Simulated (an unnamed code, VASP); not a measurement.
# Cross-check of Sn between VASP and the unnamed code

One calculation is typed for both programs; each brings its own data sets. How far apart do they land? The structure shown is the end of the unnamed-code relaxation below.

Method: plane waves, with VASP 6.6.1 beside it; LDA, in the unnamed code.

## Step 1: The structure

Symmetry: R-3m, No. 166, trigonal system. Conventional cell: a = 4.532 Å, b = 4.532 Å, c = 11.287 Å, α = 90.00°, β = 90.00°, γ = 120.00°. Nearest to Sn lie 4 Sn at 2.79 to 2.80 Å.

## Step 2: unnamed code: relaxation, LDA

The unnamed code runs on its PAW soft_1 files.

This run makes the geometry at which the two programs are then compared.

input.yaml reads:

```yaml
crystal:
  lattice:
    - [0.0215781986, 3.2259406848, 3.2259406848]
    - [3.2259406848, 0.0215781986, 3.2259406848]
    - [3.2259406848, 3.2259406848, 0.0215781986]
  atoms:
    - { symbol: Sn, position: [0.5, 0.5, 0.5] }
    - { symbol: Sn, position: [0.75, 0.75, 0.75] }
  conventional_axes: [[-1, 1, 0], [0, -1, 1], [1, 1, 1]]
kpoints:
  mp_grid: { grid: [12, 12, 12] }
hamiltonian:
  xc: lda
  pseudopotentials: { kind: paw, paw: { folder: soft_1 }, xc_functional: pbe }
scf:
  occupations: { method: methfessel_paxton, width: 0.2 }
output:
  forces: true
  stress: true
  eigenvalues: true
relax:
  adjacent_minimum: "off"
  f_tol: 0.001
  max_steps: 60
  cell: { stress_tol: 0.01, fix: [a, b, gamma] }
```

On the command line:

```console
$ dft run input.yaml --threads 4 --pin off --max-ram 10240MiB --backend cpu --events-out ev --progress --plain --runs-dir out
```

Numbers of over 12 decimals in the logs are rounded to 6 here.

The program printed:

```text
Engine: dft, x86_64-unknown-linux-gnu
Pseudopotentials: kind: paw
Pseudopotential: Sn, paw, valence charge 14, recommended cutoff 420 eV (normal), soft_1/Sn.paw
Functional definition: SPW92
  exchange = slater_x
  correlation = pw_c
Crystal: 2 atoms, lattice volume = 66.469 Å³
Basis set: ecut = 420 eV, 1291 PW (Γ)
Bands: 18, of which v1, the nominal top of the filled ones, is band 14 counted from 1 (13 counted from 0)
Symmetry: 12 space group operations
Space group: R-3m (ITA 166), of the structure as read, at distance tolerance 4.1e-5 Å
k-points: 189 of 1728
Non-local potential: Sn, projectors of the file, l = 0: 2, l = 1: 2, l = 2: 2, l = 3: 1
PAW form: soft (Blöchl's): semilocal exchange-correlation on the pseudo side does not see the compensation charge
PAW frozen core: Sn, regenerated for the run's functional, and the local potential with it (the file was generated under x = pbe(κ = 0.804, μ = 0.219515), c = pbe(β = 0.066725))
PAW one-centre angular grid: Sn, 590 points (default); XC on 64 Gauss nodes
Initial density: superposition of atomic densities (chi_scale 0.1, normalization cell)
Initial wavefunctions: pseudopotential atomic-orbital guess
Functional: x = slater, c = lda
SCF iter   1: F=—  HF=-11759.278538 eV  |F-HF|=—  |Δ(HF+E_count)|=         —  Δρ=2.33e-2  dr2=4.01e-1  ethr=3.10e-3  ⟨swp⟩=5.6  Hψ=17601  notcnv=0
preconditioner: auto → Kerker (q_TF=auto, 2.362 Å⁻¹)  [metal: Δε(μ)=0.038 eV  Ē_g=20.044 eV  σ=0.200 eV  W_gap=0.16  n_scr=14 (ndim 8)  ℏωp=24.1 eV  f_vac=0.002  D(μ)=0.14/eV (n_scr^D=0)]
SCF iter   2: F=—  HF=-11759.198874 eV  |F-HF|=—  |Δ(HF+E_count)|=   7.97e-2  S|Δr|=    0.00e0  Δρ=1.48e-2  dr2=1.89e-1  ethr=1.43e-3  ⟨swp⟩=1.0  Hψ=4915  notcnv=0
SCF iter   3: F=—  HF=-11759.146275 eV  |F-HF|=—  |Δ(HF+E_count)|=   5.26e-2  S|Δr|=    0.00e0  Δρ=3.21e-3  dr2=1.81e-2  ethr=6.74e-4  ⟨swp⟩=1.4  Hψ=3680  notcnv=0
SCF iter   4: F=—  HF=-11759.143668 eV  |F-HF|=—  |Δ(HF+E_count)|=   2.61e-3  S|Δr|=    0.00e0  Δρ=1.61e-3  dr2=3.07e-3  ethr=6.45e-5  ⟨swp⟩=2.0  Hψ=4118  notcnv=0
SCF iter   5: F=—  HF=-11759.143815 eV  |F-HF|=—  |Δ(HF+E_count)|=   1.47e-4  S|Δr|=    0.00e0  Δρ=2.64e-4  dr2=5.47e-5  ethr=1.10e-5  ⟨swp⟩=2.0  Hψ=4172  notcnv=0
SCF iter   6: F=—  HF=-11759.143834 eV  |F-HF|=—  |Δ(HF+E_count)|=   1.96e-5  S|Δr|=    0.00e0  Δρ=5.09e-5  dr2=1.39e-6  ethr=1.95e-7  ⟨swp⟩=2.0  Hψ=4186  notcnv=0
SCF iter   7: F=-11759.143836 eV  HF=-11759.143836 eV  |F-HF|=5.42e-8  |Δ(HF+E_count)|=   1.68e-6  S|Δr|=    0.00e0  Δρ=8.58e-6  dr2=3.84e-8  ethr=3.57e-10  ⟨swp⟩=5.8  Hψ=19581  notcnv=0
SCF 1 converged in 7 iterations: F = -11759.143836 eV  dr2 = 3.84e-8
  greatest PAW one-centre occupation: 0.991 electrons in one spin orbital (limit 2), on the Sn atom at site 1 (counted from 0), in its partial waves of l = 2
relax step   1: F+E_penalty+E_count = -11759.14383607 eV  Δ(F+E_penalty+E_count) = +0.000e0 eV  max|allowed force component| = 6.180e-2 eV/Å  Δτ_max = 0.0000 Å  P = +0.949 GPa  Ω = 66.469 Å³  fix = [a, b, gamma]  reactions: a +1.310, b +1.310 GPa  (7 SCF iters, dr2 threshold 1.00e-7 eV, accepted)
[...]
relax step   3: F+E_penalty+E_count = -11759.14526315 eV  Δ(F+E_penalty+E_count) = -1.427e-3 eV  max|allowed force component| = 6.181e-3 eV/Å  Δτ_max = 0.0092 Å  P = +0.729 GPa  Ω = 66.757 Å³  energy of the carried Pulay correction = -1.355e-5 eV  fix = [a, b, gamma]  reactions: a +1.011, b +1.011 GPa  (10 SCF iters, accepted)
[...]
relax step   4: F+E_penalty+E_count = -11759.14535669 eV  Δ(F+E_penalty+E_count) = -9.354e-5 eV  max|allowed force component| = 7.801e-4 eV/Å  Δτ_max = 0.0023 Å  P = +0.603 GPa  Ω = 66.931 Å³  energy of the carried Pulay correction = -2.172e-5 eV  fix = [a, b, gamma]  reactions: a +0.919, b +0.919 GPa  (5 SCF iters, dr2 threshold 6.87e-8 eV, accepted)
[...]
relax step   5: F+E_penalty+E_count = -11759.14535930 eV  Δ(F+E_penalty+E_count) = -2.603e-6 eV  max|allowed force component| = 2.439e-5 eV/Å  Δτ_max = 0.0001 Å  P = +0.617 GPa  Ω = 66.912 Å³  energy of the carried Pulay correction = -2.082e-5 eV  fix = [a, b, gamma]  reactions: a +0.925, b +0.925 GPa  (4 SCF iters, dr2 threshold 2.21e-9 eV, accepted)
[...]
relax step   6: F+E_penalty+E_count = -11759.14538043 eV  Δ(F+E_penalty+E_count) = -2.114e-5 eV  max|allowed force component| = 2.253e-5 eV/Å  Δτ_max = 0.0000 Å  P = +0.617 GPa  Ω = 66.912 Å³  fix = [a, b, gamma]  reactions: a +0.925, b +0.925 GPa  stress off target by 1.39e-4 GPa on what of the cell is left free  SCF on the basis re-selected at this cell (its energy is not comparable with the rows above)  (7 SCF iters)
basis re-selected at this cell: Δ(F+E_penalty+E_count) = -2.114e-5 eV, ΔP = +0.000 GPa vs the last step (what re-selecting the basis moved, of the pressure what is left beyond the Pulay correction that the steps carried, after the strain that the cell walked since its last selection, with what the two solves' SCF thresholds leave and, on support functions, any second-order correction that the steps lacked; it is no m [...]
SCF converged after 7 iterations
Stability not checked: this state was not tested for a lower state beside it, because cold or Methfessel-Paxton smearing, or corrected tetrahedra, fill the levels in a way that the test cannot read (fill_not_monotonic; see scf.lower_state_search)
Free energy (F): -11759.145380 eV
Harris-Foulkes:  -11759.145380 eV  (|F-HF|=1.27e-11)
Internal energy: -11759.145098 eV  (E = F + TS)
E sigma→0 (E₀):  -11759.145310 eV
Entropy (-TS):   -0.000282 eV (-0.141 meV/atom)
Fermi energy:    7.807995 eV
--- Per-component energies (eV) ---
  E_band       = -248.249292
  E_kinetic    = 339.667529
  E_local      = -2603.528930  (includes V_loc(G=0)·N_el)
  E_nonlocal   = 299.086493
  E_hartree    = 1265.669712
  E_xc         = -250.255220
  E_vxc        = -162.629677  (∫ρ·V_xc dr)
  E_paw        = -8451.423477  (= ΣΔE_a)
  E_vpaw       = -652.184651  (= ΣTr[D̂ρ^β])
  E_aug_tail   = 0.000547  (compensation charges beyond the density's cutoff)
  E_ewald      = -2359.211534
  E_core_change = 0.849782  (= ΣΔE_core)
  E_smearing   = -0.000282  (= −TS)
  E_closure    = -0.000000  (closes the sum)
  Σ components = -11759.145380   (vs F -11759.145380, Δ=0.00e0)
--- Forces (eV/Å), atoms counted from 1 ---
  atom   1  Sn    -0.00002253    -0.00002253    -0.00002253
  atom   2  Sn     0.00002253     0.00002253     0.00002253
  max |Σ_I F_I| component: 4.62e-18 eV/Å
--- Stress (GPa, compression-positive) ---
        0.616800      -0.308469      -0.308469
       -0.308469       0.616800      -0.308469
       -0.308469      -0.308469       0.616800
  P = ⅓ Tr σ = 0.6168 GPa (6.168 kbar)
--- Band table (eV; the first three rows and the last of 189) ---
  k-point 0: bands = [... 10 lower, -2.9889, 7.0994, 7.8025, 7.9583, 7.9583, 9.9191, 10.0062, 10.0062]
  k-point 1: bands = [... 10 lower, -2.9196, 6.2405, 7.6774, 7.8069, 8.3018, 10.1133, 10.1933, 10.2970]
  k-point 2: bands = [... 10 lower, -2.7144, 4.9700, 7.3706, 7.4872, 8.2897, 10.5000, 10.5803, 11.1880]
  k-point 188: bands = [... 10 lower, -1.3841, 1.3542, 6.7442, 6.7442, 7.8874, 11.1177, 11.1177, 13.4177]
--- Relaxed structure (5 steps of the walk, 4 accepted, 1 SCFs on fresh bases) ---
  F+E_penalty+E_count = -11759.14538043 eV   max|allowed force component| = 2.253e-5 eV/Å   (the final SCF, on the basis selected at the relaxed cell)
  cell:  # Å, volume = 66.9122 Å³
    - [0.035962, 3.240325, 3.240325]
    - [3.240325, 0.035962, 3.240325]
    - [3.240325, 3.240325, 0.035962]
  atoms:
    - { symbol: Sn, position: [0.501011, 0.501011, 0.501011] }
    - { symbol: Sn, position: [0.748989, 0.748989, 0.748989] }
```

Wall time 39 s (4 threads of Intel Xeon at 2.50GHz (Skylake/Cascade Lake), shared host); peak memory 0.52 GiB.

Reading the cycles: dr2 is the Hartree energy of the density residual (eV), the measure of convergence; HF is the Harris–Foulkes estimate of the energy, which meets the free energy F at convergence.

## Step 3: VASP: single point, LDA, pair 1

The same cell, functional (in two slightly different forms), mesh and smearing now go to VASP, with its own data sets.

Lines of VASP's logs that name or quote its potential files are left out.

INCAR reads:

```
SYSTEM = Sn
PREC = Accurate
ENCUT = 500
EDIFF = 1E-06
NELM = 120
ISMEAR = 1
SIGMA = 0.2
LREAL = .FALSE.
ALGO = Normal
GGA = PW92
NBANDS = 20
LORBIT = 11
LWAVE = .FALSE.
LCHARG = .FALSE.
ISIF = 2
LASPH = .TRUE.
GGA_COMPAT = .FALSE.
KPAR = 2
```

POSCAR reads:

```
Sn
1.0
    0.0359622429      3.2403247291      3.2403247291
    3.2403247291      0.0359622429      3.2403247291
    3.2403247291      3.2403247291      0.0359622429
Sn
2
Direct
    0.5010113027      0.5010113027      0.5010113027
    0.7489886973      0.7489886973      0.7489886973
```

KPOINTS reads:

```
Automatic mesh
0
Gamma
12 12 12
0 0 0
```

The projector-augmented-wave data sets are Sn_d (LDA family, release 64).

On the command line:

```console
$ mpirun -np 2 vasp_std
```

The program printed:

```text
[banner, memory and clock lines left out]
running    2 mpi-ranks, on    1 nodes
 distrk:  each k-point on    1 cores,    2 groups
 distr:  one band on    1 cores,    1 groups

 POSCAR found type information on POSCAR Sn
 POSCAR found :  1 types and       2 ions
|                                                                             |
|               ----> ADVICE to this user running VASP <----                  |
|                                                                             |
|     You enforced a specific xc type in the INCAR file but a different       |
|     [... a line on the potential file left out ...]
|     I HOPE YOU KNOW WHAT YOU ARE DOING!                                     |
|                                                                             |

 LDA part: xc-table for (Slater(with rela. corr.)+PW92), standard interpolation
 POSCAR, INCAR and KPOINTS ok, starting setup
 FFT: planning ... GRIDC
 FFT: planning ... GRID_SOFT
 FFT: planning ... GRID
 WAVECAR not read
 entering main loop
       N       E                     dE             d eps       ncg     rms          rms(c)
DAV:   1     0.223784763552E+03    0.22378E+03   -0.14833E+04  7600   0.201E+03
DAV:   2     0.148724624058E+02   -0.20891E+03   -0.20535E+03  7596   0.444E+02
DAV:   3    -0.828788861187E+01   -0.23160E+02   -0.23029E+02  8680   0.144E+02
DAV:   4    -0.903685484126E+01   -0.74897E+00   -0.74863E+00  8548   0.292E+01
DAV:   5    -0.906278335685E+01   -0.25929E-01   -0.25928E-01 10272   0.535E+00    0.340E+00
DAV:   6    -0.897299631345E+01    0.89787E-01   -0.43265E-02  9224   0.222E+00    0.191E+00
DAV:   7    -0.892886730072E+01    0.44129E-01   -0.65547E-02  7860   0.229E+00    0.149E-01
DAV:   8    -0.892946099217E+01   -0.59369E-03   -0.55649E-03  8716   0.844E-01    0.521E-02
DAV:   9    -0.892953906187E+01   -0.78070E-04   -0.19388E-04  9768   0.105E-01    0.170E-02
DAV:  10    -0.892954023107E+01   -0.11692E-05   -0.15702E-05  9456   0.418E-02    0.369E-03
DAV:  11    -0.892954047034E+01   -0.23927E-06   -0.14237E-06  6724   0.797E-03
   1 F= -.89295405E+01 E0= -.89294431E+01  d E =-.292036E-03
```

From OUTCAR (step 3):

```text
ion  position               nearest neighbor table
   1  0.501  0.501  0.501-   2 2.79   2 2.79   2 2.79   2 2.80
   2  0.749  0.749  0.749-   1 2.79   1 2.79   1 2.79   1 2.80

  LATTYP: Found a trigonal (rhomboedric) cell.
 ALAT       =     4.5826522869
 COS(alpha) =     0.5110668705

 Subroutine GETGRP returns: Found 12 space group operations
 (whereof  6 operations were pure point group operations)

The static configuration has the point symmetry C_3v.
 The point group associated with its full space group is D_3d.

 Found    189 irreducible k-points:

   k-points           NKPTS =    189   k-points in BZ     NKDIM =    189   number of bands    NBANDS=     20

   dimension x,y,z NGX =    36 NGY =   36 NGZ =   36
   dimension x,y,z NGXF=    72 NGYF=   72 NGZF=   72

   ENCUT  =  500.0 eV  36.75 Ry    6.06 a.u.   8.36  8.36  8.36*2*pi/ulx,y,z

   NELECT =      28.0000    total number of electrons

 k-points in reciprocal lattice and weights: Automatic mesh
   0.00000000  0.00000000  0.00000000       0.001
   0.08333333  0.00000000  0.00000000       0.003
   0.16666667  0.00000000 -0.00000000       0.003
   0.25000000  0.00000000  0.00000000       0.003
   0.33333333 -0.00000000 -0.00000000       0.003
   0.41666667  0.00000000  0.00000000       0.003
   0.50000000  0.00000000  0.00000000       0.002
   0.08333333  0.08333333  0.00000000       0.003
   0.16666667  0.08333333 -0.00000000       0.007
[...]
-0.41666667  0.50000000  0.41666667       0.003
   0.50000000  0.50000000  0.50000000       0.001

 average (electrostatic) potential at core
       1-101.2063       2-101.2063

 E-fermi :   5.5939

 k-point     1 :       0.0000    0.0000    0.0000
  band No.  band energies     occupation
    ...
      9     -15.6635      2.00000
     10     -15.6635      2.00000
     11      -5.1926      2.00000
     12       4.9339      2.00003
     13       5.5791      1.12471
     14       5.7356      0.07434
     15       5.7356      0.07434
     16       7.6946     -0.00000
     17       7.7812     -0.00000
     18       7.7812     -0.00000
    ...

 k-point     2 :       0.0833    0.0000    0.0000
  band No.  band energies     occupation
    ...
     10     -15.6487      2.00000
     11      -5.1232      2.00000
     12       4.0522      2.00000
     13       5.4540      1.91921
     14       5.5841      1.08300
     15       6.0990     -0.00206
     16       7.8888     -0.00000
     17       7.9686     -0.00000
     18       8.0762     -0.00000
     19      10.8715      0.00000
    ...

 k-point     3 :       0.1667    0.0000   -0.0000
  band No.  band energies     occupation
    ...
     10     -15.6345      2.00000
     11      -4.9177      2.00000
     12       2.7735      2.00000
     13       5.1470      2.00698
     14       5.2642      2.04168
     15       6.0890     -0.00258
     16       8.2757     -0.00000
     17       8.3558     -0.00000
     18       8.9748     -0.00000
     19      11.6538      0.00000
    ...

  Total        0.2624339      0.2624339      0.2624339     -0.1301207     -0.1301207     -0.1301207
  in kB        6.2838449      6.2838449      6.2838449     -3.1156736     -3.1156736     -3.1156736
  external PRESSURE =       6.2838449 kB  Pullay stress =       0.0000000 kB

  energy-cutoff  :      500.00
  volume of cell :       66.91
      direct lattice vectors                 reciprocal lattice vectors
     0.035962243  3.240324729  3.240324729    -0.156898377  0.155176179  0.155176179
     3.240324729  0.035962243  3.240324729     0.155176179 -0.156898377  0.155176179
     3.240324729  3.240324729  0.035962243     0.155176179  0.155176179 -0.156898377

 POSITION                                       TOTAL-FORCE (eV/Angst)
 -----------------------------------------------------------------------------------
      3.26490      3.26490      3.26490        -0.000505     -0.000505     -0.000505
      4.88087      4.88087      4.88087         0.000505      0.000505      0.000505
 -----------------------------------------------------------------------------------
    total drift:                                0.000000     -0.000000     -0.000000

  FREE ENERGIE OF THE ION-ELECTRON SYSTEM (eV)
  ---------------------------------------------------
  free  energy   TOTEN  =        -8.9295404703 eV

  energy  without entropy=       -8.9292484343  energy(sigma->0) =       -8.92944312

 total charge
# of ion       s       p       d       tot
------------------------------------------
    1        1.176   1.239   9.970  12.384
    2        1.176   1.239   9.970  12.384
--------------------------------------------------
tot          2.351   2.477  19.940  24.769

[... 3 further parts left out ...]
```

The run ends at a pressure of 0.63 GPa, with forces up to 8.7e-4 eV/Å.

## Step 4: Comparison

Known differences besides the potentials themselves: the cutoff is 420 eV in the unnamed code and 500 eV in VASP; VASP's log shows a relativistic correction to its local exchange, the unnamed code's none; the unnamed code's pressure holds a Pulay correction, VASP's none. Total energies have different zeros and are not compared.

Both answers:

```csv
quantity,unnamed code,VASP,difference
pressure (GPa),0.62,0.63,-0.01
```

## Step 5: unnamed code: relaxation, LDA

This run makes the geometry at which the two programs are then compared. The cell compared in this pair holds 69.71 Å³, against 66.91 Å³ for the pair before.

The structure compared here is the end of the unnamed-code relaxation.

input.yaml, the sections that differ from step 2:

```yaml
crystal:
  lattice:
    - [-0.0570014157, 3.2444629641, 3.2444629641]
    - [3.2444629641, -0.0570014157, 3.2444629641]
    - [3.2444629641, 3.2444629641, -0.0570014157]
  atoms:
    - { symbol: Sn, position: [0.4990154049, 0.4990154049, 0.4990154049] }
    - { symbol: Sn, position: [0.7509845951, 0.7509845951, 0.7509845951] }
  conventional_axes: [[-1, 1, 0], [0, -1, 1], [1, 1, 1]]
# kpoints, hamiltonian, scf, output, relax: as in step 2
```

On the command line:

```console
$ dft run input.yaml --threads 4 --pin off --max-ram 10240MiB --backend cpu --events-out ev --progress --plain --runs-dir out
```

The program printed:

```text
[...]
Crystal: 2 atoms, lattice volume = 70.106 Å³
Basis set: ecut = 420 eV, 1375 PW (Γ)
Bands: 18, of which v1, the nominal top of the filled ones, is band 14 counted from 1 (13 counted from 0)
Symmetry: 12 space group operations
[...]
k-points: 189 of 1728
[...]
k-point 188: bands = [... 10 lower, -1.5515, 1.0602, 6.0836, 6.0836, 6.8652, 10.4015, 10.4015, 12.6983]
--- Relaxed structure (5 steps of the walk, 4 accepted, 1 SCFs on fresh bases) ---
[...]
cell:  # Å, volume = 69.7133 Å³
    - [-0.069006, 3.232459, 3.232459]
    - [3.232459, -0.069006, 3.232459]
    - [3.232459, 3.232459, -0.069006]
  atoms:
    - { symbol: Sn, position: [0.498135, 0.498135, 0.498135] }
    - { symbol: Sn, position: [0.751865, 0.751865, 0.751865] }
[key lines of the parts left out:]
SCF converged after 5 iterations
Free energy (F): -11759.134156 eV
Fermi energy:    7.276399 eV
P = ⅓ Tr σ = -1.1703 GPa (-11.703 kbar)
```

Elapsed: 44 s, on 4 threads of Intel Xeon at 2.50GHz (Skylake/Cascade Lake), shared host; peak memory 0.53 GiB.

[end of part 1 of 2]

[Lines on the potential files, build, host, timing and source positions are cut from VASP's logs without a mark.]

[Logs are printed without paths, hosts, clocks, repeated set-up lines and the standing remarks that a program may print on its own settings, such as how far it seeks lower states.]

[Hosts, paths, dates, database ids (printed as entryN), source tags and the programs' standing remarks are cut or masked in the printed files.]

[VASP runs that did not converge can be left out without a line of their own.]
